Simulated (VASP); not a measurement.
# Cr (P6_3/mmc) in VASP: single point with PBEsol

Aim: the single point of Cr with PBEsol.

All numbers are computed with VASP 6.6.1; they aren't measurements. Logs are shortened: lines on timing, memory, paths and dates and some standing lists are left out, and cuts for length are marked.

## (1) The crystal as given

The structure is hexagonal, space group P6_3/mmc (No. 194). The conventional cell has a = 2.714 Å, b = 2.714 Å, c = 4.410 Å, α = 90.00°, β = 90.00°, γ = 120.00°. Cr (site symmetry -6m2) is surrounded by 12 Cr at 2.71 Å.

This isn't the form of Cr at room conditions, which is bcc.

## (2) Single point, PBEsol

Input file INCAR:

```
PREC = Accurate ; ENCUT = 520
EDIFF = 1E-6 ; ISMEAR = 0
SIGMA = 0.1 ; LREAL = F
LASPH = T ; NELM = 100
ALGO = Normal ; ISIF = 2
LWAVE = F ; LCHARG = F
GGA = PS ; NBANDS = 19
```

Input file KPOINTS:

```
regular mesh
0
Gamma
  9 9 4
```

Input file POSCAR:

```
Cr
1.0
    2.7140000000      0.0000000000      0.0000000000
   -1.3570000000      2.3503929459      0.0000000000
    0.0000000000      0.0000000000      4.4100000000
Cr
2
Direct
    0.3333333333      0.6666666667      0.2500000000
    0.6666666667      0.3333333333      0.7500000000
```

Potentials or basis: VASP PAW PBE potentials, release 64 (Cr_pv).

Launch:

```bash
cat potpaw_PBE.64/Cr_pv/POTCAR > POTCAR
mpirun -np 1 vasp_std > vasp.out
```

OUTCAR:

```text
PREC = Accurate
   ENCUT = 520
   EDIFF = 1E-6
   ISMEAR = 0
   LREAL = F
   LASPH = T
   NELM = 100
   ISIF = 2
   GGA = PS

 ion  position               nearest neighbor table
   1  0.333  0.667  0.250-   2 2.71   2 2.71   2 2.71   2 2.71   2 2.71   2 2.71
   2  0.667  0.333  0.750-   1 2.71   1 2.71   1 2.71   1 2.71   1 2.71   1 2.71

  LATTYP: Found a hexagonal cell.
 ALAT       =     2.7140000000
 C/A-ratio  =     1.6249078850

  Lattice vectors:

 A1 = (   2.7140000000,   0.0000000000,   0.0000000000)
 A2 = (  -1.3570000000,   2.3503929459,   0.0000000000)
 A3 = (   0.0000000000,   0.0000000000,   4.4100000000)

Analysis of symmetry for initial positions (statically):
=====================================================================
 Subroutine PRICEL returns:
 Original cell was already a primitive cell.

 Routine SETGRP: Setting up the symmetry group for a
 hexagonal supercell.

 Subroutine GETGRP returns: Found 24 space group operations
 (whereof 12 operations were pure point group operations)
 out of a pool of 24 trial point group operations.

The static configuration has the point symmetry D_3d.
 The point group associated with its full space group is D_6h.

Analysis of symmetry for dynamics (positions and initial velocities):
=====================================================================
 Subroutine PRICEL returns:
 Original cell was already a primitive cell.

 Routine SETGRP: Setting up the symmetry group for a
 hexagonal supercell.

 Subroutine GETGRP returns: Found 24 space group operations
 (whereof 12 operations were pure point group operations)
 out of a pool of 24 trial point group operations.

The dynamic configuration has the point symmetry D_3d.
 The point group associated with its full space group is D_6h.

 Subroutine INISYM returns: Found 24 space group operations
 (whereof 12 operations are pure point group operations),
 and found     1 'primitive' translations

----------------------------------------------------------------------------------------

                                     Primitive cell

  volume of cell :      28.1312

  direct lattice vectors                    reciprocal lattice vectors
     2.714000000  0.000000000  0.000000000     0.368459838  0.212730387  0.000000000
    -1.357000000  2.350392946  0.000000000     0.000000000  0.425460773  0.000000000
     0.000000000  0.000000000  4.410000000     0.000000000  0.000000000  0.226757370

  length of vectors
     2.714000000  2.714000000  4.410000000     0.425460773  0.425460773  0.226757370

  position of ions in fractional coordinates (direct lattice)
     0.333333333  0.666666667  0.250000000
     0.666666667  0.333333333  0.750000000

  ion indices of the primitive-cell ions
   primitive index   ion index
                 1           1
                 2           2

----------------------------------------------------------------------------------------

 KPOINTS: regular mesh

Automatic generation of k-mesh.
 Grid dimensions read from file:
 generate k-points for:    9    9    4

 Generating k-lattice:

  Cartesian coordinates                     Fractional coordinates (reciprocal lattice)
     0.040939982  0.023636710  0.000000000     0.111111111  0.000000000  0.000000000
     0.000000000  0.047273419  0.000000000     0.000000000  0.111111111  0.000000000
     0.000000000  0.000000000  0.056689342     0.000000000  0.000000000  0.250000000

  Length of vectors
     0.047273419  0.047273419  0.056689342

  Shift w.r.t. Gamma in fractional coordinates (k-lattice)
     0.000000000  0.000000000  0.000000000

 Subroutine IBZKPT returns following result:
 ===========================================

 Found     36 irreducible k-points:

 Following reciprocal coordinates:
            Coordinates               Weight
  0.000000  0.000000  0.000000      1.000000
  0.111111 -0.000000  0.000000      6.000000
  0.222222 -0.000000  0.000000      6.000000
  0.333333 -0.000000  0.000000      6.000000
  0.444444 -0.000000  0.000000      6.000000
  0.111111  0.111111  0.000000      6.000000
[... 16 lines left out ...]
  0.333333  0.222222  0.250000     24.000000
  0.333333  0.333333  0.250000      4.000000
 [... further k-points ...]
   k-points           NKPTS =     36   k-points in BZ     NKDIM =     36   number of bands    NBANDS=     19
   number of dos      NEDOS =    301   number of ions     NIONS =      2
   total plane-waves  NPLWV =  14400
   dimension x,y,z NGX =    20 NGY =   20 NGZ =   36
   dimension x,y,z NGXF=    40 NGYF=   40 NGZF=   72
   ions per type =               2
   NGX,Y,Z   is equivalent  to a cutoff of  12.25, 12.25, 13.57 a.u.
   NGXF,Y,Z  is equivalent  to a cutoff of  24.50, 24.50, 27.14 a.u.
 SYSTEM =  unknown system
   PREC   = accura    normal or accurate (medium, high low for compatibility)
   ISTART =      0    job   : 0-new  1-cont  2-samecut
   ICHARG =      2    charge: 1-file 2-atom 10-const
   ISPIN  =      1    spin polarized calculation?
   LNONCOLLINEAR =      F non collinear calculations
   LSORBIT =      F    spin-orbit coupling
   LASPH  =      T    aspherical Exc in radial PAW
   ENCUT  =  520.0 eV  38.22 Ry    6.18 a.u.   5.05  5.05  8.20*2*pi/ulx,y,z
   NELM   =    100;   NELMIN=  2; NELMDL= -5     # of ELM steps
   EDIFF  = 0.1E-05   stopping-criterion for ELM
   LREAL  =      F    real-space projection
   EDIFFG = 0.1E-04   stopping-criterion for IOM
   NSW    =      0    number of steps for IOM
   IBRION =     -1    ionic relax: 0-MD 1-quasi-New 2-CG
   NFREE  =      0    steps in history (QN), initial steepest desc. (CG)
   ISIF   =      2    stress and relaxation
   ISYM   =      2    0-nonsym 1-usesym 2-fastsym
   POTIM  = 0.5000    time-step for ionic-motion
   TEBEG  =    0.0;   TEEND  =   0.0 temperature during run
   PSTRESS=    0.0 pullay stress
   NELECT =      24.0000    total number of electrons
   NUPDOWN=      -1.0000    fix difference up-down
   EMIN   =  10.00;   EMAX   =-10.00  energy-range for DOS
   EFERMI =   0.00;   METHOD = LEGACY
   ISMEAR =     0;   SIGMA  =   0.10  broadening in eV -4-tet -1-fermi 0-gaus
   EFERMI_NEDOS =   21; number of points for ismear=-14 and -15
   IALGO  =     38    algorithm
   IMIX   =      4    mixing-type and parameters
     AMIX     =   0.40;   BMIX     =  1.00
     AMIX_MAG =   1.60;   BMIX_MAG =  1.00
  volume/ion in A,a.u.               =      14.07        94.92
  Fermi-wavevector in a.u.,A,eV,Ry     =   1.552681  2.934142 32.801180  2.410819
  Thomas-Fermi vector in A             =   2.657021
   LORBIT       =      0    0 simple, 1 ext, 2 COOP (PROOUT), +10 PAW based schemes
   GGA     = PS    functional components
   LHFCALC =     F    Hartree Fock is set to
   AEXX    =    0.0000 exact exchange contribution
   IVDW    =     0    specifies the selected vdW correction
   LEPSILON=     F    determine dielectric tensor
   LRPA    =     F    only Hartree local field effects (RPA)
 non-spin polarized calculation
 Gauss-broadening in eV      SIGMA  =   0.10
  energy-cutoff  :      520.00
  volume of cell :       28.13
 maximum number of plane-waves:       774
   NGX = 11   NGY = 11   NGZ = 17

 number of electron      24.0000005 magnetization

 Free energy of the ion-electron system (eV)
  ---------------------------------------------------
  ext. energy  EPLUGINS =         0.00000000
  ---------------------------------------------------
  free energy    TOTEN  =       -18.88510613 eV

  energy without entropy =      -18.85375855  energy(sigma->0) =      -18.86943234

 E-fermi :   8.0808     XC(G=0): -12.7017

 val. band max:        8.0684981158   @ k =   0.4444   0.1111   0.5000
 cond. band min:       8.0811073884   @ k =   0.1111   0.1111   0.0000
 fundamental gap:      0.0126092726
 Fermi energy:         8.0807767607

 k-point     1 :       0.0000    0.0000    0.0000
  band No.  band energies     occupation
      1     -34.8559      2.00000
      2     -34.4664      2.00000
      3     -34.4664      2.00000
      4     -34.3992      2.00000
      5     -34.3992      2.00000
      6     -34.3624      2.00000
[... 11 lines left out ...]
     18       9.8828      0.00000
     19      15.4267      0.00000

 k-point     2 :       0.1111   -0.0000    0.0000
  band No.  band energies     occupation
      1     -34.8365      2.00000
      2     -34.5090      2.00000
      3     -34.4799      2.00000
      4     -34.4433      2.00000
      5     -34.4059      2.00000
      6     -34.3698      2.00000
[... 11 lines left out ...]
     18      11.1186      0.00000
     19      15.4287      0.00000

 k-point     3 :       0.2222   -0.0000    0.0000
  band No.  band energies     occupation
      1     -34.7836      2.00000
      2     -34.6179      2.00000
      3     -34.5521      2.00000
      4     -34.5131      2.00000
      5     -34.4241      2.00000
      6     -34.3926      2.00000
[... 11 lines left out ...]
     18      13.0411      0.00000
     19      15.4386      0.00000

 k-point     4 :       0.3333   -0.0000    0.0000
  band No.  band energies     occupation
      1     -34.7429      2.00000
      2     -34.7119      2.00000
      3     -34.6714      2.00000
      4     -34.5493      2.00000
      5     -34.4460      2.00000
      6     -34.4299      2.00000
[... 11 lines left out ...]
     18      15.1645      0.00000
     19      15.4530      0.00000

 k-point     5 :       0.4444   -0.0000    0.0000
  band No.  band energies     occupation
      1     -34.8249      2.00000
      2     -34.7472      2.00000
      3     -34.6488      2.00000
      4     -34.5723      2.00000
      5     -34.4704      2.00000
      6     -34.4607      2.00000
[... 11 lines left out ...]
     18      13.6140      0.00000
     19      15.4648      0.00000
[... 334 lines left out ...]
      2     -34.7872      2.00000
      3     -34.6078      2.00000
      4     -34.5473      2.00000
      5     -34.5188      2.00000
      6     -34.4639      2.00000
[... 11 lines left out ...]
     18      12.7940      0.00000
     19      15.4646      0.00000

 k-point    22 :       0.2222    0.2222    0.2500
  band No.  band energies     occupation
      1     -34.7711      2.00000
      2     -34.7468      2.00000
      3     -34.5965      2.00000
      4     -34.5891      2.00000
      5     -34.5217      2.00000
      6     -34.4448      2.00000
[... 11 lines left out ...]
     18      13.2762      0.00000
     19      15.4674      0.00000

 k-point    23 :       0.3333    0.2222    0.2500
  band No.  band energies     occupation
      1     -34.7972      2.00000
      2     -34.7597      2.00000
      3     -34.6602      2.00000
      4     -34.5863      2.00000
      5     -34.5309      2.00000
      6     -34.4685      2.00000
[... 11 lines left out ...]
     18      14.0918      0.00000
     19      15.4666      0.00000

 k-point    24 :       0.3333    0.3333    0.2500
  band No.  band energies     occupation
      1     -34.7404      2.00000
      2     -34.7404      2.00000
      3     -34.7383      2.00000
      4     -34.6335      2.00000
      5     -34.4985      2.00000
      6     -34.4985      2.00000
[... 11 lines left out ...]
     18      14.4853      0.00000
     19      14.4949      0.00000

 [... further k-points ...]
[... 5 lines left out ...]
  --------------------------------------------------------------------------------------
  -------------------------------------------------------------------------------------
  Total       -6.5877791     -6.5877791     -4.7858062      0.0000000      0.0000000      0.0000000
  in kB     -375.1981623   -375.1981623   -272.5691994      0.0000000      0.0000000      0.0000000
  external PRESSURE =    -340.9885080 kB  Pullay stress =       0.0000000 kB

 VOLUME and BASIS-vectors are now :
 -----------------------------------------------------------------------------
  energy-cutoff  :      520.00
  volume of cell :       28.13
      direct lattice vectors                 reciprocal lattice vectors
     2.714000000  0.000000000  0.000000000     0.368459838  0.212730387  0.000000000
    -1.357000000  2.350392946  0.000000000     0.000000000  0.425460773  0.000000000
     0.000000000  0.000000000  4.410000000     0.000000000  0.000000000  0.226757370

 POSITION                                       TOTAL-FORCE (eV/Angst)
 -----------------------------------------------------------------------------------
     -0.00000      1.56693      1.10250         0.000000      0.000000      0.000000
      1.35700      0.78346      3.30750        -0.000000     -0.000000      0.000000
 -----------------------------------------------------------------------------------
    total drift:                               -0.000000      0.000000     -0.000000

  FREE ENERGIE OF THE ION-ELECTRON SYSTEM (eV)
  ---------------------------------------------------
  free  energy   TOTEN  =       -18.8851061347 eV

  energy  without entropy=      -18.8537585454  energy(sigma->0) =      -18.86943234
```

Wall time 28 s (1 thread of AMD EPYC 7R43 (Zen 3), shared host); peak memory 0.11 GiB.

What came out:

- Free energy: -18.8851 eV
- Pressure: -34.1 GPa
- Band gap on the k mesh: none (metal or under the smearing width)

Caveat: the pressure on the cell as given is tens of GPa; the PAW data sets were made with another functional, which shifts forces and pressure a little; the run has no spin polarisation.
